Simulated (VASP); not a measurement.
# SrTiO3 (Tausonite) (Pm-3m) in VASP: a series of runs

SrTiO3 (Tausonite) is run at these levels: LDA, r2SCAN; tasks: single point.

All numbers are computed with VASP 6.6.1; they aren't measurements. Logs are shortened: lines on timing, memory, paths and dates and some standing lists are left out, and cuts for length are marked.

## Step 1: The cell of the first run

It takes space group Pm-3m (No. 221, cubic). Conventional cell: a = 3.905 Å, b = 3.905 Å, c = 3.905 Å, α = 90.00°, β = 90.00°, γ = 90.00°. Sr (site symmetry m-3m) has 12 O at 2.76 Å and 8 Ti at 3.38 Å within 3.6 Å. Within 2.6 Å of Ti (site symmetry m-3m) lie 6 O at 1.95 Å. O (site symmetry 4/mmm) has 2 Ti at 1.95 Å within 2.6 Å.

## Step 2: Single point, LDA

INCAR reads:

```
SYSTEM = SrTiO3
  PREC = Accurate
  ENCUT = 520
  EDIFF = 1E-6
  ISMEAR = 0
  SIGMA = 0.01
  LREAL = .FALSE.
  LASPH = .TRUE.
  NELM = 60
  ALGO = Normal
  ISIF = 2
  LWAVE = .FALSE.
  LCHARG = .FALSE.
  GGA = CA
  NBANDS = 28
  LUSENCCL = .FALSE.
```

KPOINTS reads:

```
regular mesh
0
G
  4 4 4
  0 0 0
```

POSCAR reads:

```
SrTiO3
1.0
    3.9052800000      0.0000000000      0.0000000000
    0.0000000000      3.9052800000      0.0000000000
    0.0000000000      0.0000000000      3.9052800000
Sr Ti O
1 1 3
Direct
    0.5000000000      0.5000000000      0.5000000000
    0.0000000000      0.0000000000      0.0000000000
    0.5000000000      0.0000000000      0.0000000000
    0.0000000000      0.5000000000      0.0000000000
    0.0000000000      0.0000000000      0.5000000000
```

Potentials or basis: VASP PAW LDA potentials, release 64 (Sr_sv, Ti_sv, O).

Launch:

```
> cat potpaw_LDA.64/Sr_sv/POTCAR potpaw_LDA.64/Ti_sv/POTCAR potpaw_LDA.64/O/POTCAR > POTCAR
> mpirun -np 1 vasp_std > vasp.out
```

OUTCAR:

```text
SYSTEM = SrTiO3
   PREC = Accurate
   ENCUT = 520
   EDIFF = 1E-6
   ISMEAR = 0
   LREAL = .FALSE.
   LASPH = .TRUE.
   NELM = 60
   ISIF = 2
   GGA = CA

 ion  position               nearest neighbor table
   1  0.500  0.500  0.500-   3 2.76   4 2.76   5 2.76   3 2.76   4 2.76   3 2.76   5 2.76   3 2.76
                             4 2.76   5 2.76   4 2.76   5 2.76   2 3.38   2 3.38   2 3.38   2 3.38
   2  0.000  0.000  0.000-   3 1.95   4 1.95   5 1.95   5 1.95   4 1.95   3 1.95   1 3.38   1 3.38
                             1 3.38   1 3.38   1 3.38   1 3.38   1 3.38   1 3.38
   3  0.500  0.000  0.000-   2 1.95   2 1.95   1 2.76   1 2.76   1 2.76   1 2.76
   4  0.000  0.500  0.000-   2 1.95   2 1.95   1 2.76   1 2.76   1 2.76   1 2.76
   5  0.000  0.000  0.500-   2 1.95   2 1.95   1 2.76   1 2.76   1 2.76   1 2.76

  LATTYP: Found a simple cubic cell.
 ALAT       =     3.9052800000

  Lattice vectors:

 A1 = (   3.9052800000,   0.0000000000,   0.0000000000)
 A2 = (   0.0000000000,   3.9052800000,   0.0000000000)
 A3 = (   0.0000000000,   0.0000000000,   3.9052800000)

Analysis of symmetry for initial positions (statically):
=====================================================================
 Subroutine PRICEL returns:
 Original cell was already a primitive cell.

 Routine SETGRP: Setting up the symmetry group for a
 simple cubic supercell.

 Subroutine GETGRP returns: Found 48 space group operations
 (whereof 48 operations were pure point group operations)
 out of a pool of 48 trial point group operations.

The static configuration has the point symmetry O_h .

Analysis of symmetry for dynamics (positions and initial velocities):
=====================================================================
 Subroutine PRICEL returns:
 Original cell was already a primitive cell.

 Routine SETGRP: Setting up the symmetry group for a
 simple cubic supercell.

 Subroutine GETGRP returns: Found 48 space group operations
 (whereof 48 operations were pure point group operations)
 out of a pool of 48 trial point group operations.

The dynamic configuration has the point symmetry O_h .

 Subroutine INISYM returns: Found 48 space group operations
 (whereof 48 operations are pure point group operations),
 and found     1 'primitive' translations

----------------------------------------------------------------------------------------

                                     Primitive cell

  volume of cell :      59.5603
[... 81 lines left out ...]
   LREAL  =      F    real-space projection
   EDIFFG = 0.1E-04   stopping-criterion for IOM
   NSW    =      0    number of steps for IOM
   IBRION =     -1    ionic relax: 0-MD 1-quasi-New 2-CG
   NFREE  =      0    steps in history (QN), initial steepest desc. (CG)
   ISIF   =      2    stress and relaxation
   ISYM   =      2    0-nonsym 1-usesym 2-fastsym
   POTIM  = 0.5000    time-step for ionic-motion
   TEBEG  =    0.0;   TEEND  =   0.0 temperature during run
   PSTRESS=    0.0 pullay stress
   NELECT =      40.0000    total number of electrons
   NUPDOWN=      -1.0000    fix difference up-down
   EMIN   =  10.00;   EMAX   =-10.00  energy-range for DOS
   EFERMI =   0.00;   METHOD = LEGACY
   ISMEAR =     0;   SIGMA  =   0.01  broadening in eV -4-tet -1-fermi 0-gaus
   EFERMI_NEDOS =   21; number of points for ismear=-14 and -15
   IALGO  =     38    algorithm
   IMIX   =      4    mixing-type and parameters
     AMIX     =   0.40;   BMIX     =  1.00
     AMIX_MAG =   1.60;   BMIX_MAG =  1.00
  volume/ion in A,a.u.               =      11.91        80.39
  Fermi-wavevector in a.u.,A,eV,Ry     =   1.433648  2.709203 27.964703  2.055348
  Thomas-Fermi vector in A             =   2.553143
   LORBIT       =      0    0 simple, 1 ext, 2 COOP (PROOUT), +10 PAW based schemes
   GGA     = CA    functional components
   LHFCALC =     F    Hartree Fock is set to
   AEXX    =    0.0000 exact exchange contribution
   IVDW    =     0    specifies the selected vdW correction
   LEPSILON=     F    determine dielectric tensor
   LRPA    =     F    only Hartree local field effects (RPA)
 non-spin polarized calculation
 Gauss-broadening in eV      SIGMA  =   0.01
  energy-cutoff  :      520.00
  volume of cell :       59.56
 maximum number of plane-waves:      1628
 NGX is ok and might be reduce to    30
   NGX = 15   NGY = 15   NGZ = 15

 number of electron      40.0000005 magnetization

 Free energy of the ion-electron system (eV)
  ---------------------------------------------------
  ext. energy  EPLUGINS =         0.00000000
  ---------------------------------------------------
  free energy    TOTEN  =       -44.12088251 eV

  energy without entropy =      -44.12088251  energy(sigma->0) =      -44.12088251

 E-fermi :   4.0258     XC(G=0): -11.7952

 val. band max:        3.8797220436   @ k =   0.5000   0.5000   0.5000
 cond. band min:       5.6104774155   @ k =   0.0000   0.0000   0.0000
 fundamental gap:      1.7307553720
 Fermi energy:         4.0258378209

 k-point     1 :       0.0000    0.0000    0.0000
  band No.  band energies     occupation
      1     -51.8750      2.00000
      2     -28.6168      2.00000
      3     -28.5256      2.00000
      4     -28.5256      2.00000
      5     -28.5256      2.00000
      6     -13.2514      2.00000
[... 299 lines left out ...]
     27      12.2557      0.00000
     28      12.2557      0.00000

------------------------ aborting loop because EDIFF is reached ----------------------------------------

  FORCE on cell =-STRESS in cart. coord.  units (eV):
  Direction    XX          YY          ZZ          XY          YZ          ZX
  --------------------------------------------------------------------------------------
  -------------------------------------------------------------------------------------
  Total       -2.3382130     -2.3382130     -2.3382130      0.0000000      0.0000000      0.0000000
  in kB      -62.8981874    -62.8981874    -62.8981874      0.0000000      0.0000000      0.0000000
  external PRESSURE =     -62.8981874 kB  Pullay stress =       0.0000000 kB

 VOLUME and BASIS-vectors are now :
 -----------------------------------------------------------------------------
  energy-cutoff  :      520.00
  volume of cell :       59.56
      direct lattice vectors                 reciprocal lattice vectors
     3.905280000  0.000000000  0.000000000     0.256063586  0.000000000  0.000000000
     0.000000000  3.905280000  0.000000000     0.000000000  0.256063586  0.000000000
     0.000000000  0.000000000  3.905280000     0.000000000  0.000000000  0.256063586

 POSITION                                       TOTAL-FORCE (eV/Angst)
 -----------------------------------------------------------------------------------
      1.95264      1.95264      1.95264         0.000000      0.000000      0.000000
      0.00000      0.00000      0.00000         0.000000      0.000000      0.000000
      1.95264      0.00000      0.00000         0.000000      0.000000      0.000000
      0.00000      1.95264      0.00000         0.000000      0.000000      0.000000
      0.00000      0.00000      1.95264         0.000000      0.000000      0.000000
 -----------------------------------------------------------------------------------
    total drift:                                0.000000     -0.000000      0.000000

  FREE ENERGIE OF THE ION-ELECTRON SYSTEM (eV)
  ---------------------------------------------------
  free  energy   TOTEN  =       -44.1208825120 eV

  energy  without entropy=      -44.1208825120  energy(sigma->0) =      -44.12088251
```

OSZICAR:

```text
N       E                     dE             d eps       ncg     rms          rms(c)
DAV:   1     0.416592226647E+03    0.41659E+03   -0.20866E+04   560   0.154E+03
DAV:   2    -0.128134430878E+02   -0.42941E+03   -0.41143E+03   624   0.429E+02
DAV:   3    -0.517673153842E+02   -0.38954E+02   -0.38667E+02   656   0.131E+02
DAV:   4    -0.541525368937E+02   -0.23852E+01   -0.23810E+01   964   0.269E+01
DAV:   5    -0.541829651619E+02   -0.30428E-01   -0.30423E-01   728   0.293E+00    0.266E+01
DAV:   6    -0.443934730437E+02    0.97895E+01   -0.52956E+01   724   0.634E+01    0.162E+01
DAV:   7    -0.442536098913E+02    0.13986E+00   -0.77438E+00   716   0.213E+01    0.110E+01
DAV:   8    -0.442643498845E+02   -0.10740E-01   -0.18424E+00   664   0.141E+01    0.344E+00
DAV:   9    -0.441301076345E+02    0.13424E+00   -0.41864E-01   676   0.688E+00    0.110E+00
DAV:  10    -0.441264457516E+02    0.36619E-02   -0.85867E-02   724   0.215E+00    0.689E-01
DAV:  11    -0.441208756964E+02    0.55701E-02   -0.22705E-02   872   0.135E+00    0.120E-01
DAV:  12    -0.441208896392E+02   -0.13943E-04   -0.16821E-03   656   0.471E-01    0.891E-02
DAV:  13    -0.441208973606E+02   -0.77214E-05   -0.34675E-04   720   0.195E-01    0.412E-02
DAV:  14    -0.441208840368E+02    0.13324E-04   -0.39633E-05   760   0.586E-02    0.186E-02
DAV:  15    -0.441208830393E+02    0.99748E-06   -0.14015E-05   744   0.236E-02    0.110E-02
DAV:  16    -0.441208825120E+02    0.52730E-06   -0.26739E-06   496   0.212E-02
   1 F= -.44120883E+02 E0= -.44120883E+02  d E =-.502644E-96
```

It took 12 s on 1 × NVIDIA H100 80GB with 1 thread of Intel Xeon Platinum 8481C at 2.70GHz (Sapphire Rapids), shared host; peak memory 1.1 GiB.

Results:

```yaml
Free_energy: -44.1209 eV
Pressure: -6.3 GPa
Band_gap_on_the_k_mesh: 1.73 eV, indirect (least direct gap 2.09 eV)
```

A k mesh can miss the band edges. As with any semilocal functional, this LDA gap is likely too small.

## Step 3: Single point, r2SCAN

POSCAR is that of step 2.

INCAR.step1 reads:

```
SYSTEM = SrTiO3
PREC = Accurate
ENCUT = 520
ISMEAR = 0
SIGMA = 0.01
LREAL = .FALSE.
LASPH = .TRUE.
NELM = 100
NBANDS = 28
GGA = PE
ALGO = Normal
EDIFF = 1E-4
LWAVE = .TRUE.
LCHARG = .FALSE.
LUSENCCL = .FALSE.
```

INCAR.step2 reads:

```
SYSTEM = SrTiO3
PREC = Accurate
ENCUT = 520
EDIFF = 1E-7
ISMEAR = 0
SIGMA = 0.01
LREAL = .FALSE.
LASPH = .TRUE.
NELM = 100
ALGO = Normal
ISIF = 2
LWAVE = .FALSE.
LCHARG = .FALSE.
METAGGA = R2SCAN
LMIXTAU = .TRUE.
NBANDS = 28
ISTART = 1
LUSENCCL = .FALSE.
```

KPOINTS is that of step 2.

Potentials or basis: VASP PAW PBE potentials, release 64 (Sr_sv, Ti_sv, O).

Launch:

```
> cat potpaw_PBE.64/Sr_sv/POTCAR potpaw_PBE.64/Ti_sv/POTCAR potpaw_PBE.64/O/POTCAR > POTCAR
> cp INCAR.step1 INCAR
> mpirun -np 1 vasp_std > vasp.out
> cp INCAR.step2 INCAR
> mpirun -np 1 vasp_std > vasp.out
```

OUTCAR:

```text
SYSTEM = SrTiO3
   PREC = Accurate
   ENCUT = 520
   EDIFF = 1E-7
   ISMEAR = 0
   LREAL = .FALSE.
   LASPH = .TRUE.
   NELM = 100
   ISIF = 2
   METAGGA = R2SCAN
   ISTART = 1

 ion  position               nearest neighbor table
   1  0.500  0.500  0.500-   3 2.76   4 2.76   5 2.76   3 2.76   4 2.76   3 2.76   5 2.76   3 2.76
                             4 2.76   5 2.76   4 2.76   5 2.76   2 3.38   2 3.38   2 3.38   2 3.38
   2  0.000  0.000  0.000-   3 1.95   4 1.95   5 1.95   5 1.95   4 1.95   3 1.95   1 3.38   1 3.38
                             1 3.38   1 3.38   1 3.38   1 3.38   1 3.38   1 3.38
   3  0.500  0.000  0.000-   2 1.95   2 1.95   1 2.76   1 2.76   1 2.76   1 2.76
   4  0.000  0.500  0.000-   2 1.95   2 1.95   1 2.76   1 2.76   1 2.76   1 2.76
   5  0.000  0.000  0.500-   2 1.95   2 1.95   1 2.76   1 2.76   1 2.76   1 2.76

  LATTYP: Found a simple cubic cell.
 ALAT       =     3.9052800000

  Lattice vectors:

 A1 = (   3.9052800000,   0.0000000000,   0.0000000000)
 A2 = (   0.0000000000,   3.9052800000,   0.0000000000)
 A3 = (   0.0000000000,   0.0000000000,   3.9052800000)

Analysis of symmetry for initial positions (statically):
=====================================================================
 Subroutine PRICEL returns:
 Original cell was already a primitive cell.

 Routine SETGRP: Setting up the symmetry group for a
 simple cubic supercell.

 Subroutine GETGRP returns: Found 48 space group operations
 (whereof 48 operations were pure point group operations)
 out of a pool of 48 trial point group operations.

The static configuration has the point symmetry O_h .

Analysis of symmetry for dynamics (positions and initial velocities):
=====================================================================
 Subroutine PRICEL returns:
 Original cell was already a primitive cell.

 Routine SETGRP: Setting up the symmetry group for a
 simple cubic supercell.
[... 115 lines left out ...]
     AMIX     =   0.40;   BMIX     =  1.00
     AMIX_MAG =   1.60;   BMIX_MAG =  1.00
  volume/ion in A,a.u.               =      11.91        80.39
  Fermi-wavevector in a.u.,A,eV,Ry     =   1.433648  2.709203 27.964703  2.055348
  Thomas-Fermi vector in A             =   2.553143
   LORBIT       =      0    0 simple, 1 ext, 2 COOP (PROOUT), +10 PAW based schemes
   METAGGA = R2SCAN    functional components
   LHFCALC =     F    Hartree Fock is set to
   AEXX    =    0.0000 exact exchange contribution
   IVDW    =     0    specifies the selected vdW correction
   LEPSILON=     F    determine dielectric tensor
   LRPA    =     F    only Hartree local field effects (RPA)
 non-spin polarized calculation
 Gauss-broadening in eV      SIGMA  =   0.01
  energy-cutoff  :      520.00
  volume of cell :       59.56
 maximum number of plane-waves:      1628
 NGX is ok and might be reduce to    30
   NGX = 15   NGY = 15   NGZ = 15

 number of electron      40.0000005 magnetization

 Free energy of the ion-electron system (eV)
  ---------------------------------------------------
  ext. energy  EPLUGINS =         0.00000000
  ---------------------------------------------------
  free energy    TOTEN  =       -63.31217829 eV

  energy without entropy =      -63.31217829  energy(sigma->0) =      -63.31217829

 E-fermi :   3.9646     XC(G=0): -11.9334

 val. band max:        3.8516952664   @ k =   0.5000   0.5000   0.5000
 cond. band min:       6.1091333883   @ k =   0.0000   0.0000   0.0000
 fundamental gap:      2.2574381219
 Fermi energy:         3.9646314464

 k-point     1 :       0.0000    0.0000    0.0000
  band No.  band energies     occupation
      1     -54.8466      2.00000
      2     -30.0422      2.00000
      3     -30.0422      2.00000
      4     -30.0422      2.00000
      5     -30.0221      2.00000
      6     -14.5668      2.00000
[... 299 lines left out ...]
     27      12.6718      0.00000
     28      12.6718      0.00000

------------------------ aborting loop because EDIFF is reached ----------------------------------------

  FORCE on cell =-STRESS in cart. coord.  units (eV):
  Direction    XX          YY          ZZ          XY          YZ          ZX
  --------------------------------------------------------------------------------------
  -------------------------------------------------------------------------------------
  Total        0.4544068      0.4544068      0.4544068     -0.0000000     -0.0000000      0.0000000
  in kB       12.2235934     12.2235934     12.2235934     -0.0000000     -0.0000000      0.0000000
  external PRESSURE =      12.2235934 kB  Pullay stress =       0.0000000 kB

 VOLUME and BASIS-vectors are now :
 -----------------------------------------------------------------------------
  energy-cutoff  :      520.00
  volume of cell :       59.56
      direct lattice vectors                 reciprocal lattice vectors
     3.905280000  0.000000000  0.000000000     0.256063586  0.000000000  0.000000000
     0.000000000  3.905280000  0.000000000     0.000000000  0.256063586  0.000000000
     0.000000000  0.000000000  3.905280000     0.000000000  0.000000000  0.256063586

 POSITION                                       TOTAL-FORCE (eV/Angst)
 -----------------------------------------------------------------------------------
      1.95264      1.95264      1.95264         0.000000      0.000000      0.000000
      0.00000      0.00000      0.00000         0.000000      0.000000      0.000000
      1.95264      0.00000      0.00000         0.000000      0.000000      0.000000
      0.00000      1.95264      0.00000         0.000000      0.000000      0.000000
      0.00000      0.00000      1.95264         0.000000      0.000000      0.000000
 -----------------------------------------------------------------------------------
    total drift:                                0.000000     -0.000000      0.000000

  FREE ENERGIE OF THE ION-ELECTRON SYSTEM (eV)
  ---------------------------------------------------
  free  energy   TOTEN  =       -63.3121782896 eV

  energy  without entropy=      -63.3121782896  energy(sigma->0) =      -63.31217829
```

Run time: 28 s. Hardware: 1 × NVIDIA H100 80GB with 1 thread of Intel Xeon Platinum 8481C at 2.70GHz (Sapphire Rapids), shared host; peak memory 1.2 GiB.

What came out:

```
Free energy            : -63.3122 eV
Pressure               : 1.2 GPa
Band gap on the k mesh : 2.26 eV, indirect (least direct gap 2.64 eV)
```

Levels at points of the mesh, in eV from the valence-band top:
```tsv
k point	band 17	band 18	band 19	band 20	band 21	band 22	band 23	band 24
(0.00, 0.00, 0.00)	-1.21	-0.38	-0.38	-0.38	2.26	2.26	2.26	4.58
(0.50, 0.00, 0.00)	-2.37	-2.01	-0.77	-0.77	2.42	4.16	4.16	4.59
(0.50, 0.50, 0.00)	-1.80	-1.61	-1.61	-0.09	4.17	4.17	4.65	5.63
(0.50, 0.50, 0.50)	-3.80	0.00	0.00	0.00	4.86	4.86	4.86	7.63
```

Caveat: the PAW data sets were made with another functional, which shifts forces and pressure a little. r2SCAN opens gaps a little over a GGA but as a rule still falls short of measured ones.
